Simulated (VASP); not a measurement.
# Si32Ru (a cell with a defect) in VASP: single point with B3LYP

Aim: the single point of Si32Ru (a cell with a defect) with B3LYP.

All numbers are computed with VASP 6.6.1; they aren't measurements. Logs are shortened: lines on timing, memory, paths and dates and some standing lists are left out, and cuts for length are marked.

### 1 The cell of the first run

The cell holds a defect, 33 atoms: a = 9.474 Å, b = 9.474 Å, c = 9.474 Å, α = 109.47°, β = 109.47°, γ = 109.47°.

### 2 Single point, B3LYP

Contents of POSCAR:

```
Si32Ru
1.0
   -5.4697269702      5.4697269702      5.4697269702
    5.4697269702     -5.4697269702      5.4697269702
    5.4697269702      5.4697269702     -5.4697269702
Si Ru
32 1
Direct
    0.0000000000      0.0000000000      0.2500000000
    0.0000000000      0.2500000000      0.0000000000
    0.0000000000      0.5000000000      0.7500000000
    0.0000000000      0.7500000000      0.5000000000
    0.2500000000      0.0000000000      0.0000000000
    0.2500000000      0.2500000000      0.7500000000
    0.2500000000      0.5000000000      0.5000000000
    0.2500000000      0.7500000000      0.2500000000
    0.5000000000      0.0000000000      0.7500000000
    0.5000000000      0.2500000000      0.5000000000
    0.5000000000      0.5000000000      0.2500000000
    0.5000000000      0.7500000000      0.0000000000
    0.7500000000      0.0000000000      0.5000000000
    0.7500000000      0.2500000000      0.2500000000
    0.7500000000      0.5000000000      0.0000000000
    0.7500000000      0.7500000000      0.7500000000
    0.0000000000      0.0000000000      0.5000000000
    0.0000000000      0.2500000000      0.2500000000
    0.0000000000      0.5000000000      0.0000000000
    0.0000000000      0.7500000000      0.7500000000
    0.2500000000      0.0000000000      0.2500000000
    0.2500000000      0.2500000000      0.0000000000
    0.2500000000      0.5000000000      0.7500000000
    0.2500000000      0.7500000000      0.5000000000
    0.5000000000      0.0000000000      0.0000000000
    0.5000000000      0.2500000000      0.7500000000
    0.5000000000      0.5000000000      0.5000000000
    0.5000000000      0.7500000000      0.2500000000
    0.7500000000      0.0000000000      0.7500000000
    0.7500000000      0.2500000000      0.5000000000
    0.7500000000      0.5000000000      0.2500000000
    0.7500000000      0.7500000000      0.0000000000
    0.5000000000      0.0000000000      0.5000000000
```

Contents of INCAR.step1:

```
PREC = Accurate ; ENCUT = 400
EDIFF = 1E-5 ; ISMEAR = -1
SIGMA = 0.01 ; LREAL = Auto
LASPH = True ; NELM = 120
ALGO = Normal ; ISIF = 2
LWAVE = True ; LCHARG = False
GGA = PE ; NELECT = 140.0
NBANDS = 93 ; GGA_COMPAT = False
```

Contents of INCAR.step2:

```
PREC = Accurate ; ENCUT = 400
EDIFF = 1E-6 ; ISMEAR = -1
SIGMA = 0.01 ; LREAL = Auto
LASPH = True ; NELM = 120
ALGO = Normal ; ISIF = 2
LWAVE = False ; LCHARG = False
GGA = B3 ; LHFCALC = True
AEXX = 0.2 ; AGGAX = 0.72
AGGAC = 0.81 ; ALDAC = 0.19
PRECFOCK = Fast ; ISTART = 1
NELECT = 140.0 ; NBANDS = 93
GGA_COMPAT = False
```

Contents of KPOINTS:

```
Automatic mesh
0
Gamma
  1 1 1
  0.25 0.25 0.25
```

Potentials or basis: VASP PAW PBE potentials, release 64 (Si, Ru_pv).

Launch:

```console
$ cat potpaw_PBE.64/Si/POTCAR potpaw_PBE.64/Ru_pv/POTCAR > POTCAR
$ cp INCAR.step1 INCAR
$ mpirun -np 1 vasp_std > vasp.out
$ cp INCAR.step2 INCAR
$ mpirun -np 1 vasp_std > vasp.out
```

OUTCAR:

```text
PREC = Accurate
   ENCUT = 400
   EDIFF = 1E-6
   ISMEAR = -1
   LREAL = Auto
   LASPH = True
   NELM = 120
   ISIF = 2
   GGA = B3
   LHFCALC = True
   AEXX = 0.2
   PRECFOCK = Fast
   ISTART = 1
   NELECT = 140.0

 ion  position               nearest neighbor table
   1  0.000  0.000  0.250-  17 2.37  18 2.37  21 2.37  32 2.37
   2  0.000  0.250  0.000-  18 2.37  19 2.37  22 2.37  29 2.37
   3  0.000  0.500  0.750-  19 2.37  20 2.37  23 2.37  30 2.37
   4  0.000  0.750  0.500-  17 2.37  20 2.37  24 2.37  31 2.37
   5  0.250  0.000  0.000-  20 2.37  21 2.37  22 2.37  25 2.37
   6  0.250  0.250  0.750-  17 2.37  22 2.37  23 2.37  26 2.37
   7  0.250  0.500  0.500-  18 2.37  23 2.37  24 2.37  27 2.37
   8  0.250  0.750  0.250-  19 2.37  21 2.37  24 2.37  28 2.37  33 2.37
   9  0.500  0.000  0.750-  24 2.37  25 2.37  26 2.37  29 2.37  33 2.37
  10  0.500  0.250  0.500-  21 2.37  26 2.37  27 2.37  30 2.37  33 2.37
  11  0.500  0.500  0.250-  22 2.37  27 2.37  28 2.37  31 2.37
  12  0.500  0.750  0.000-  23 2.37  25 2.37  28 2.37  32 2.37
  13  0.750  0.000  0.500-  17 2.37  28 2.37  29 2.37  30 2.37  33 2.37
  14  0.750  0.250  0.250-  18 2.37  25 2.37  30 2.37  31 2.37
  15  0.750  0.500  0.000-  19 2.37  26 2.37  31 2.37  32 2.37
  16  0.750  0.750  0.750-  20 2.37  27 2.37  29 2.37  32 2.37
  17  0.000  0.000  0.500-   1 2.37   4 2.37   6 2.37  13 2.37
  18  0.000  0.250  0.250-   1 2.37   2 2.37   7 2.37  14 2.37
  19  0.000  0.500  0.000-   2 2.37   3 2.37   8 2.37  15 2.37
  20  0.000  0.750  0.750-   3 2.37   4 2.37   5 2.37  16 2.37
  21  0.250  0.000  0.250-   1 2.37   5 2.37   8 2.37  10 2.37  33 2.73
  22  0.250  0.250  0.000-   2 2.37   5 2.37   6 2.37  11 2.37
  23  0.250  0.500  0.750-   3 2.37   6 2.37   7 2.37  12 2.37
  24  0.250  0.750  0.500-   4 2.37   7 2.37   8 2.37   9 2.37  33 2.73
  25  0.500  0.000  0.000-   5 2.37   9 2.37  12 2.37  14 2.37
  26  0.500  0.250  0.750-   6 2.37   9 2.37  10 2.37  15 2.37  33 2.73
  27  0.500  0.500  0.500-   7 2.37  10 2.37  11 2.37  16 2.37
  28  0.500  0.750  0.250-   8 2.37  11 2.37  12 2.37  13 2.37  33 2.73
  29  0.750  0.000  0.750-   2 2.37   9 2.37  13 2.37  16 2.37  33 2.73
  30  0.750  0.250  0.500-   3 2.37  10 2.37  13 2.37  14 2.37  33 2.73
  31  0.750  0.500  0.250-   4 2.37  11 2.37  14 2.37  15 2.37
  32  0.750  0.750  0.000-   1 2.37  12 2.37  15 2.37  16 2.37
  33  0.500  0.000  0.500-   8 2.37   9 2.37  10 2.37  13 2.37  21 2.73  24 2.73  26 2.73  28 2.73
                            29 2.73  30 2.73

  LATTYP: Found a body centered cubic cell.
 ALAT       =    10.9394539404

  Lattice vectors:

 A1 = (  -5.4697269702,   5.4697269702,   5.4697269702)
 A2 = (   5.4697269702,  -5.4697269702,   5.4697269702)
 A3 = (   5.4697269702,   5.4697269702,  -5.4697269702)

Analysis of symmetry for initial positions (statically):
=====================================================================
 Subroutine PRICEL returns:
 Original cell was already a primitive cell.

 Routine SETGRP: Setting up the symmetry group for a
 body centered cubic supercell.

 Subroutine GETGRP returns: Found 24 space group operations
 (whereof  8 operations were pure point group operations)
 out of a pool of 48 trial point group operations.

The static configuration has the point symmetry D_2d.
 The point group associated with its full space group is T_d .

Analysis of symmetry for dynamics (positions and initial velocities):
=====================================================================
 Subroutine PRICEL returns:
 Original cell was already a primitive cell.

 Routine SETGRP: Setting up the symmetry group for a
 body centered cubic supercell.

 Subroutine GETGRP returns: Found 24 space group operations
 (whereof  8 operations were pure point group operations)
 out of a pool of 48 trial point group operations.

The dynamic configuration has the point symmetry D_2d.
 The point group associated with its full space group is T_d .

 Subroutine INISYM returns: Found 24 space group operations
 (whereof  8 operations are pure point group operations),
 and found     1 'primitive' translations

----------------------------------------------------------------------------------------

                                     Primitive cell

  volume of cell :     654.5713

  direct lattice vectors                    reciprocal lattice vectors
    -5.469726970  5.469726970  5.469726970     0.000000000  0.091412241  0.091412241
     5.469726970 -5.469726970  5.469726970     0.091412241  0.000000000  0.091412241
     5.469726970  5.469726970 -5.469726970     0.091412241  0.091412241  0.000000000

  length of vectors
     9.473845016  9.473845016  9.473845016     0.129276431  0.129276431  0.129276431

  position of ions in fractional coordinates (direct lattice)
     0.000000000  0.000000000  0.250000000
     0.000000000  0.250000000  0.000000000
     0.000000000  0.500000000  0.750000000
     0.000000000  0.750000000  0.500000000
     0.250000000  0.000000000  0.000000000
     0.250000000  0.250000000  0.750000000
[... 25 lines left out ...]
     0.750000000  0.750000000  0.000000000
     0.500000000  0.000000000  0.500000000

  ion indices of the primitive-cell ions
   primitive index   ion index
                 1           1
                 2           2
                 3           3
                 4           4
                 5           5
                 6           6
[... 25 lines left out ...]
                32          32
                33          33

----------------------------------------------------------------------------------------

 KPOINTS: Automatic mesh

Automatic generation of k-mesh.
 Grid dimensions read from file:
 generate k-points for:    1    1    1

 Generating k-lattice:

  Cartesian coordinates                     Fractional coordinates (reciprocal lattice)
     0.000000000  0.091412241  0.091412241     1.000000000  0.000000000  0.000000000
     0.091412241  0.000000000  0.091412241     0.000000000  1.000000000  0.000000000
     0.091412241  0.091412241  0.000000000     0.000000000  0.000000000  1.000000000

  Length of vectors
     0.129276431  0.129276431  0.129276431

  Shift w.r.t. Gamma in fractional coordinates (k-lattice)
     0.250000000  0.250000000  0.250000000

 Subroutine IBZKPT returns following result:
 ===========================================

 Found      1 irreducible k-points:

 Following reciprocal coordinates:
            Coordinates               Weight
  0.250000  0.250000  0.250000      2.000000
   k-points           NKPTS =      1   k-points in BZ     NKDIM =      2   number of bands    NBANDS=     93
   number of dos      NEDOS =    301   number of ions     NIONS =     33
   total plane-waves  NPLWV = 262144
   dimension x,y,z NGX =    64 NGY =   64 NGZ =   64
   dimension x,y,z NGXF=   128 NGYF=  128 NGZF=  128
   ions per type =              32   1
   NGX,Y,Z   is equivalent  to a cutoff of  11.23, 11.23, 11.23 a.u.
   NGXF,Y,Z  is equivalent  to a cutoff of  22.46, 22.46, 22.46 a.u.
 SYSTEM =  unknown system
   PREC   = accura    normal or accurate (medium, high low for compatibility)
   ISTART =      1    job   : 0-new  1-cont  2-samecut
   ICHARG =      0    charge: 1-file 2-atom 10-const
   ISPIN  =      1    spin polarized calculation?
   LNONCOLLINEAR =      F non collinear calculations
   LSORBIT =      F    spin-orbit coupling
   LASPH  =      T    aspherical Exc in radial PAW
   ENCUT  =  400.0 eV  29.40 Ry    5.42 a.u.  15.45 15.45 15.45*2*pi/ulx,y,z
   NELM   =    120;   NELMIN=  2; NELMDL=  0     # of ELM steps
   EDIFF  = 0.1E-05   stopping-criterion for ELM
   LREAL  =      T    real-space projection
   EDIFFG = 0.1E-04   stopping-criterion for IOM
   NSW    =      0    number of steps for IOM
   IBRION =     -1    ionic relax: 0-MD 1-quasi-New 2-CG
   NFREE  =      0    steps in history (QN), initial steepest desc. (CG)
   ISIF   =      2    stress and relaxation
   ISYM   =      3    0-nonsym 1-usesym 2-fastsym
   POTIM  = 0.5000    time-step for ionic-motion
   TEBEG  =    0.0;   TEEND  =   0.0 temperature during run
   PSTRESS=    0.0 pullay stress
   NELECT =     140.0000    total number of electrons
   NUPDOWN=      -1.0000    fix difference up-down
   EMIN   =  10.00;   EMAX   =-10.00  energy-range for DOS
   EFERMI =   0.00;   METHOD = LEGACY
   ISMEAR =    -1;   SIGMA  =   0.01  broadening in eV -4-tet -1-fermi 0-gaus
   EFERMI_NEDOS =   21; number of points for ismear=-14 and -15
   IALGO  =     38    algorithm
   IMIX   =      1    mixing-type and parameters
     AMIX     =   0.40;   BMIX     =  1.00
     AMIX_MAG =   1.60;   BMIX_MAG =  1.00
  volume/ion in A,a.u.               =      19.84       133.86
  Fermi-wavevector in a.u.,A,eV,Ry     =   0.979036  1.850109 13.041333  0.958511
  Thomas-Fermi vector in A             =   2.109858
   LORBIT       =      0    0 simple, 1 ext, 2 COOP (PROOUT), +10 PAW based schemes
   GGA     = B3    functional components
   LHFCALC =     T    Hartree Fock is set to
   PRECFOCK=fast      Normal, Fast or Accurate (Low or Medium for compatibility)
   ENCUT4O =  -1.0   cutoff for four orbital integrals eV
   NKREDX  =     1    reduce k-point grid by
   NKREDY  =     1    reduce k-point grid by
   NKREDZ  =     1    reduce k-point grid by
   AEXX    =    0.2000 exact exchange contribution
   HFSCREEN=    0.0000 screening length (either q_TF or 0.3 A-1)
   HFSCREENC=   0.0000 screening length for correlation (either q_TF or 0.3 A-1)
   ENCUTFOCK=  -1.0 apply spherical cutoff to Coloumb kernel
   IVDW    =     0    specifies the selected vdW correction
   LEPSILON=     F    determine dielectric tensor
   LRPA    =     F    only Hartree local field effects (RPA)
 non-spin polarized calculation
  energy-cutoff  :      400.00
  volume of cell :      654.57
 maximum number of plane-waves:     11872
 NGX is ok and might be reduce to    64
  NGX = 32; NGY = 32; NGZ = 32

 number of electron     139.9999986 magnetization

 Free energy of the ion-electron system (eV)
  ---------------------------------------------------
  ext. energy  EPLUGINS =         0.00000000
  ---------------------------------------------------
  free energy    TOTEN  =      -208.79885022 eV

  energy without entropy =     -208.79885022  energy(sigma->0) =     -208.79885022

 E-fermi :   5.4920     XC(G=0):  -7.4285

 val. band max:        5.1874826430   @ k =   0.2500   0.2500   0.2500
 cond. band min:       6.7551731430   @ k =   0.2500   0.2500   0.2500
 fundamental gap:      1.5676905000
 Fermi energy:         5.4919514532

 k-point     1 :       0.2500    0.2500    0.2500
  band No.  band energies     occupation
      1     -39.5915      2.00000
      2     -39.5914      2.00000
      3     -39.5914      2.00000
      4      -6.8710      2.00000
      5      -6.4203      2.00000
      6      -6.4203      2.00000
[... 74 lines left out ...]
     81       8.6384      0.00000
     82       8.6384      0.00000
 [bands above 82 left out]

------------------------ aborting loop because EDIFF is reached ----------------------------------------

  FORCE on cell =-STRESS in cart. coord.  units (eV):
  Direction    XX          YY          ZZ          XY          YZ          ZX
  --------------------------------------------------------------------------------------
  -------------------------------------------------------------------------------------
  Total      -12.1348572    -12.1348572    -12.1348572      0.0000000      0.0000000     -0.0000000
  in kB      -29.7021792    -29.7021792    -29.7021792      0.0000000      0.0000000     -0.0000000
  external PRESSURE =     -29.7021792 kB  Pullay stress =       0.0000000 kB

 VOLUME and BASIS-vectors are now :
 -----------------------------------------------------------------------------
  energy-cutoff  :      400.00
  volume of cell :      654.57
      direct lattice vectors                 reciprocal lattice vectors
    -5.469726970  5.469726970  5.469726970     0.000000000  0.091412241  0.091412241
     5.469726970 -5.469726970  5.469726970     0.091412241  0.000000000  0.091412241
     5.469726970  5.469726970 -5.469726970     0.091412241  0.091412241  0.000000000

 POSITION                                       TOTAL-FORCE (eV/Angst)
 -----------------------------------------------------------------------------------
      1.36743      1.36743     -1.36743         0.114774      0.206800     -0.114774
      1.36743     -1.36743      1.36743         0.114774     -0.206800      0.114774
      6.83716      1.36743     -1.36743         0.114774      0.114774     -0.206800
      6.83716     -1.36743      1.36743         0.114774     -0.114774      0.206800
     -1.36743      1.36743      1.36743        -0.114774      0.206800      0.114774
      4.10230      4.10230     -1.36743        -0.206800     -0.114774     -0.114774
[... 25 lines left out ...]
      0.00000      0.00000      8.20459         0.000000      0.000000      0.000000
      0.00000      5.46973      0.00000         0.000000      0.000000      0.000000
 -----------------------------------------------------------------------------------
    total drift:                               -0.000028     -0.000018     -0.000029

  FREE ENERGIE OF THE ION-ELECTRON SYSTEM (eV)
  ---------------------------------------------------
  free  energy   TOTEN  =      -208.7988502231 eV

  energy  without entropy=     -208.7988502231  energy(sigma->0) =     -208.79885022
```

It took 13 min on 1 thread of Oxide Virtual Turin-like, shared host; peak memory 0.66 GiB.

What came out:

```yaml
Free_energy: -208.7989 eV
Largest_force: 1.608 eV/Å
```

Forces in eV/Å, atoms in the order of the input:
```
Si   0.115  0.207 -0.115
Si   0.115 -0.207  0.115
Si   0.115  0.115 -0.207
Si   0.115 -0.115  0.207
Si  -0.115  0.207  0.115
Si  -0.207 -0.115 -0.115
Si  -0.115  0.115  0.207
Si  -0.928 -0.928 -0.928
Si   0.928  0.928 -0.928
Si   0.928 -0.928  0.928
Si   0.207  0.115 -0.115
Si   0.207 -0.115  0.115
Si  -0.928  0.928  0.928
Si  -0.115 -0.115 -0.207
Si  -0.207  0.115  0.115
Si  -0.115 -0.207 -0.115
Si   0.093 -0.093 -0.093
Si   0.000  0.000  0.000
Si   0.093  0.093  0.093
Si   0.000  0.000  0.000
Si   0.000 -0.212  0.000
Si   0.000  0.000  0.000
Si   0.000  0.000  0.000
Si   0.000  0.000 -0.212
Si  -0.093 -0.093  0.093
Si   0.212  0.000  0.000
Si  -0.093  0.093 -0.093
Si  -0.212  0.000  0.000
Si   0.000  0.212  0.000
Si   0.000  0.000  0.212
Si   0.000  0.000  0.000
Si   0.000  0.000  0.000
Ru   0.000  0.000  0.000
```

Caveat: the k points lie up to 0.81 Å⁻¹ apart, too coarse for converged energies, forces and pressures; the cell carries a net charge on a neutralising background, which shifts energy and pressure; the cell is charged against a uniform background, so pressure and absolute levels hang on convention; the PAW data sets were made with another functional, which shifts forces and pressure a little.
